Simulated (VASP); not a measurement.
# Sc3SnB (Pm-3m) in VASP: a series of runs

Sc3SnB is run at these levels: PBEsol; tasks: single point.

Program: VASP 6.6.1. These are calculated values, not measurements. Logs are shortened: lines on timing, memory, paths and dates and some standing lists are left out, and cuts for length are marked.

### 1 The cell of the first run

It takes space group Pm-3m (No. 221, cubic). Conventional cell: a = 4.380 Å, b = 4.380 Å, c = 4.380 Å, α = 90.00°, β = 90.00°, γ = 90.00°. Within 2.9 Å of Sc (site symmetry 4/mmm) lie 2 B at 2.19 Å. Sn (site symmetry m-3m) has 12 Sc at 3.10 Å and 8 B at 3.79 Å within 4.1 Å. Within 2.9 Å of B (site symmetry m-3m) lie 6 Sc at 2.19 Å.

### 2 Single point, PBEsol

Input file INCAR:

```
  PREC = Accurate
  ENCUT = 520
  EDIFF = 1E-7
  ISMEAR = -1
  SIGMA = 0.05
  LREAL = False
  LASPH = True
  NELM = 80
  ALGO = Normal
  ISIF = 2
  LWAVE = False
  LCHARG = True
  GGA = PS
  LELF = True
  LVHAR = True
  NBANDS = 33
```

Input file KPOINTS:

```
regular mesh
0
Gamma
  5 5 5
```

Input file POSCAR:

```
Sc3SnB
1.0
    4.3803160333      0.0000000000      0.0000000000
    0.0000000000      4.3803160333      0.0000000000
    0.0000000000      0.0000000000      4.3803160333
Sc Sn B
3 1 1
Direct
    0.0000000000      0.5000000000      0.5000000000
    0.5000000000      0.0000000000      0.5000000000
    0.5000000000      0.5000000000      0.0000000000
    0.0000000000      0.0000000000      0.0000000000
    0.5000000000      0.5000000000      0.5000000000
```

Potentials or basis: VASP PAW PBE potentials, release 64 (Sc_sv, Sn_d, B).

Command:

```sh
$ cat potpaw_PBE.64/Sc_sv/POTCAR potpaw_PBE.64/Sn_d/POTCAR potpaw_PBE.64/B/POTCAR > POTCAR
$ mpirun -np 1 vasp_std > vasp.out
```

OUTCAR:

```text
PREC = Accurate
   ENCUT = 520
   EDIFF = 1E-7
   ISMEAR = -1
   LREAL = False
   LASPH = True
   NELM = 80
   ISIF = 2
   GGA = PS

 ion  position               nearest neighbor table
   1  0.000  0.500  0.500-   5 2.19   5 2.19   4 3.10   2 3.10   3 3.10   4 3.10   2 3.10   4 3.10
                             4 3.10   2 3.10   3 3.10   3 3.10   3 3.10   2 3.10
   2  0.500  0.000  0.500-   5 2.19   5 2.19   4 3.10   1 3.10   3 3.10   4 3.10   1 3.10   3 3.10
                             3 3.10   3 3.10   1 3.10   4 3.10   4 3.10   1 3.10
   3  0.500  0.500  0.000-   5 2.19   5 2.19   4 3.10   1 3.10   1 3.10   2 3.10   2 3.10   2 3.10
                             4 3.10   2 3.10   1 3.10   4 3.10   1 3.10   4 3.10
   4  0.000  0.000  0.000-   1 3.10   2 3.10   3 3.10   1 3.10   2 3.10   1 3.10   3 3.10   1 3.10
                             2 3.10   3 3.10   2 3.10   3 3.10
   5  0.500  0.500  0.500-   1 2.19   2 2.19   3 2.19   3 2.19   2 2.19   1 2.19

  LATTYP: Found a simple cubic cell.
 ALAT       =     4.3803160333

  Lattice vectors:

 A1 = (   4.3803160333,   0.0000000000,   0.0000000000)
 A2 = (   0.0000000000,   4.3803160333,   0.0000000000)
 A3 = (   0.0000000000,   0.0000000000,   4.3803160333)

Analysis of symmetry for initial positions (statically):
=====================================================================
 Subroutine PRICEL returns:
 Original cell was already a primitive cell.

 Routine SETGRP: Setting up the symmetry group for a
 simple cubic supercell.

 Subroutine GETGRP returns: Found 48 space group operations
 (whereof 48 operations were pure point group operations)
 out of a pool of 48 trial point group operations.

The static configuration has the point symmetry O_h .

Analysis of symmetry for dynamics (positions and initial velocities):
=====================================================================
 Subroutine PRICEL returns:
 Original cell was already a primitive cell.

 Routine SETGRP: Setting up the symmetry group for a
 simple cubic supercell.

 Subroutine GETGRP returns: Found 48 space group operations
 (whereof 48 operations were pure point group operations)
 out of a pool of 48 trial point group operations.

The dynamic configuration has the point symmetry O_h .

 Subroutine INISYM returns: Found 48 space group operations
 (whereof 48 operations are pure point group operations),
 and found     1 'primitive' translations

----------------------------------------------------------------------------------------

                                     Primitive cell

  volume of cell :      84.0459

  direct lattice vectors                    reciprocal lattice vectors
     4.380316033  0.000000000  0.000000000     0.228294030  0.000000000  0.000000000
     0.000000000  4.380316033  0.000000000     0.000000000  0.228294030  0.000000000
     0.000000000  0.000000000  4.380316033     0.000000000  0.000000000  0.228294030

  length of vectors
     4.380316033  4.380316033  4.380316033     0.228294030  0.228294030  0.228294030

  position of ions in fractional coordinates (direct lattice)
     0.000000000  0.500000000  0.500000000
     0.500000000  0.000000000  0.500000000
     0.500000000  0.500000000  0.000000000
     0.000000000  0.000000000  0.000000000
     0.500000000  0.500000000  0.500000000

  ion indices of the primitive-cell ions
   primitive index   ion index
                 1           1
                 2           2
                 3           3
                 4           4
                 5           5

----------------------------------------------------------------------------------------

 KPOINTS: regular mesh

Automatic generation of k-mesh.
 Grid dimensions read from file:
 generate k-points for:    5    5    5

 Generating k-lattice:

  Cartesian coordinates                     Fractional coordinates (reciprocal lattice)
     0.045658806  0.000000000  0.000000000     0.200000000  0.000000000  0.000000000
     0.000000000  0.045658806  0.000000000     0.000000000  0.200000000  0.000000000
     0.000000000  0.000000000  0.045658806     0.000000000  0.000000000  0.200000000

  Length of vectors
     0.045658806  0.045658806  0.045658806

  Shift w.r.t. Gamma in fractional coordinates (k-lattice)
     0.000000000  0.000000000  0.000000000

 Subroutine IBZKPT returns following result:
 ===========================================

 Found     10 irreducible k-points:

 Following reciprocal coordinates:
            Coordinates               Weight
  0.000000  0.000000  0.000000      1.000000
  0.200000  0.000000  0.000000      6.000000
  0.400000  0.000000  0.000000      6.000000
  0.200000  0.200000  0.000000     12.000000
  0.400000  0.200000  0.000000     24.000000
  0.400000  0.400000  0.000000     12.000000
  0.200000  0.200000  0.200000      8.000000
  0.400000  0.200000  0.200000     24.000000
  0.400000  0.400000  0.200000     24.000000
  0.400000  0.400000  0.400000      8.000000
   k-points           NKPTS =     10   k-points in BZ     NKDIM =     10   number of bands    NBANDS=     33
   number of dos      NEDOS =    301   number of ions     NIONS =      5
   total plane-waves  NPLWV =  46656
   dimension x,y,z NGX =    36 NGY =   36 NGZ =   36
   dimension x,y,z NGXF=    72 NGYF=   72 NGZF=   72
   ions per type =               3   1   1
   NGX,Y,Z   is equivalent  to a cutoff of  13.66, 13.66, 13.66 a.u.
   NGXF,Y,Z  is equivalent  to a cutoff of  27.33, 27.33, 27.33 a.u.
 SYSTEM =  unknown system
   PREC   = accura    normal or accurate (medium, high low for compatibility)
   ISTART =      0    job   : 0-new  1-cont  2-samecut
   ICHARG =      2    charge: 1-file 2-atom 10-const
   ISPIN  =      1    spin polarized calculation?
   LNONCOLLINEAR =      F non collinear calculations
   LSORBIT =      F    spin-orbit coupling
   LASPH  =      T    aspherical Exc in radial PAW
   ENCUT  =  520.0 eV  38.22 Ry    6.18 a.u.   8.14  8.14  8.14*2*pi/ulx,y,z
   NELM   =     80;   NELMIN=  2; NELMDL= -5     # of ELM steps
   EDIFF  = 0.1E-06   stopping-criterion for ELM
   LREAL  =      F    real-space projection
   EDIFFG = 0.1E-05   stopping-criterion for IOM
   NSW    =      0    number of steps for IOM
   IBRION =     -1    ionic relax: 0-MD 1-quasi-New 2-CG
   NFREE  =      0    steps in history (QN), initial steepest desc. (CG)
   ISIF   =      2    stress and relaxation
   ISYM   =      2    0-nonsym 1-usesym 2-fastsym
   POTIM  = 0.5000    time-step for ionic-motion
   TEBEG  =    0.0;   TEEND  =   0.0 temperature during run
   PSTRESS=    0.0 pullay stress
   NELECT =      50.0000    total number of electrons
   NUPDOWN=      -1.0000    fix difference up-down
   EMIN   =  10.00;   EMAX   =-10.00  energy-range for DOS
   EFERMI =   0.00;   METHOD = LEGACY
   ISMEAR =    -1;   SIGMA  =   0.05  broadening in eV -4-tet -1-fermi 0-gaus
   EFERMI_NEDOS =   21; number of points for ismear=-14 and -15
   IALGO  =     38    algorithm
   IMIX   =      4    mixing-type and parameters
     AMIX     =   0.40;   BMIX     =  1.00
     AMIX_MAG =   1.60;   BMIX_MAG =  1.00
  volume/ion in A,a.u.               =      16.81       113.43
  Fermi-wavevector in a.u.,A,eV,Ry     =   1.376869  2.601906 25.793505  1.895769
  Thomas-Fermi vector in A             =   2.502075
   LORBIT       =      0    0 simple, 1 ext, 2 COOP (PROOUT), +10 PAW based schemes
   GGA     = PS    functional components
   LHFCALC =     F    Hartree Fock is set to
   AEXX    =    0.0000 exact exchange contribution
   IVDW    =     0    specifies the selected vdW correction
   LEPSILON=     F    determine dielectric tensor
   LRPA    =     F    only Hartree local field effects (RPA)
 non-spin polarized calculation
  energy-cutoff  :      520.00
  volume of cell :       84.05
 maximum number of plane-waves:      2301
 NGX is ok and might be reduce to    36
   NGX = 17   NGY = 17   NGZ = 17

 number of electron      49.9999990 magnetization

 Free energy of the ion-electron system (eV)
  ---------------------------------------------------
  ext. energy  EPLUGINS =         0.00000000
  ---------------------------------------------------
  free energy    TOTEN  =       -33.61876182 eV

  energy without entropy =      -33.60665120  energy(sigma->0) =      -33.61270651

 E-fermi :   6.4453     XC(G=0): -11.3494

 val. band max:        6.4152563309   @ k =   0.2000   0.2000   0.0000
 cond. band min:       6.4644195506   @ k =   0.2000   0.0000   0.0000
 fundamental gap:      0.0491632197
 Fermi energy:         6.4453348473

 k-point     1 :       0.0000    0.0000    0.0000
  band No.  band energies     occupation
      1     -41.8687      2.00000
      2     -41.7407      2.00000
      3     -41.7407      2.00000
      4     -20.8715      2.00000
      5     -20.8715      2.00000
      6     -20.8715      2.00000
[... 25 lines left out ...]
     32       9.4439      0.00000
     33       9.4439      0.00000

 k-point     2 :       0.2000    0.0000    0.0000
  band No.  band energies     occupation
      1     -41.8579      2.00000
      2     -41.7515      2.00000
      3     -41.7406      2.00000
      4     -20.8455      2.00000
      5     -20.8455      2.00000
      6     -20.8346      2.00000
[... 25 lines left out ...]
     32      10.3686      0.00000
     33      10.3823      0.00000

 k-point     3 :       0.4000    0.0000    0.0000
  band No.  band energies     occupation
      1     -41.8329      2.00000
      2     -41.7767      2.00000
      3     -41.7403      2.00000
      4     -20.7901      2.00000
      5     -20.7901      2.00000
      6     -20.7495      2.00000
[... 25 lines left out ...]
     32       9.8504      0.00000
     33      10.2552      0.00000

 k-point     4 :       0.2000    0.2000    0.0000
  band No.  band energies     occupation
      1     -41.8481      2.00000
      2     -41.7555      2.00000
      3     -41.7464      2.00000
      4     -20.8633      2.00000
      5     -20.8191      2.00000
      6     -20.7727      2.00000
[... 169 lines left out ...]
     32       9.7226      0.00000
     33       9.8362      0.00000

 k-point     9 :       0.4000    0.4000    0.2000
  band No.  band energies     occupation
      1     -41.8003      2.00000
      2     -41.7791      2.00000
      3     -41.7698      2.00000
      4     -20.8843      2.00000
      5     -20.8499      2.00000
      6     -20.7866      2.00000
[... 25 lines left out ...]
     32       9.7445      0.00000
     33       9.9595      0.00000

 k-point    10 :       0.4000    0.4000    0.4000
  band No.  band energies     occupation
      1     -41.7911      2.00000
      2     -41.7788      2.00000
      3     -41.7788      2.00000
      4     -20.9564      2.00000
      5     -20.8590      2.00000
      6     -20.8570      2.00000
[... 25 lines left out ...]
     32       9.9086      0.00000
     33       9.9088      0.00000

------------------------ aborting loop because EDIFF is reached ----------------------------------------

  FORCE on cell =-STRESS in cart. coord.  units (eV):
  Direction    XX          YY          ZZ          XY          YZ          ZX
  --------------------------------------------------------------------------------------
  -------------------------------------------------------------------------------------
  Total        9.2863968      9.2863968      9.2863968      0.0000000      0.0000000     -0.0000000
  in kB      177.0278038    177.0278038    177.0278038      0.0000000      0.0000000     -0.0000000
  external PRESSURE =     177.0278038 kB  Pullay stress =       0.0000000 kB

 VOLUME and BASIS-vectors are now :
 -----------------------------------------------------------------------------
  energy-cutoff  :      520.00
  volume of cell :       84.05
      direct lattice vectors                 reciprocal lattice vectors
     4.380316033  0.000000000  0.000000000     0.228294030  0.000000000  0.000000000
     0.000000000  4.380316033  0.000000000     0.000000000  0.228294030  0.000000000
     0.000000000  0.000000000  4.380316033     0.000000000  0.000000000  0.228294030

 POSITION                                       TOTAL-FORCE (eV/Angst)
 -----------------------------------------------------------------------------------
      0.00000      2.19016      2.19016         0.000000      0.000000      0.000000
      2.19016      0.00000      2.19016         0.000000      0.000000      0.000000
      2.19016      2.19016      0.00000         0.000000      0.000000      0.000000
      0.00000      0.00000      0.00000         0.000000      0.000000      0.000000
      2.19016      2.19016      2.19016         0.000000      0.000000      0.000000
 -----------------------------------------------------------------------------------
    total drift:                                0.000000      0.000000      0.000000

  FREE ENERGIE OF THE ION-ELECTRON SYSTEM (eV)
  ---------------------------------------------------
  free  energy   TOTEN  =       -33.6187618180 eV

  energy  without entropy=      -33.6066512008  energy(sigma->0) =      -33.61270651
```

Wall time 32 s (1 thread of Intel Xeon Platinum 8259CL at 2.50GHz (Skylake/Cascade Lake), shared host); peak memory 0.21 GiB.

What came out:

```yaml
Free_energy: -33.6188 eV
Pressure: 17.7 GPa
Band_gap_on_the_k_mesh: zero (bands 25 and 26 overlap by 0.08 eV)
```

Caveat: the cell stands under pressure; the PAW data sets were made with another functional, which shifts forces and pressure a little; spin-orbit coupling is left out, which moves the levels of the heavy elements.

(Part 1 of 2 ends here.)
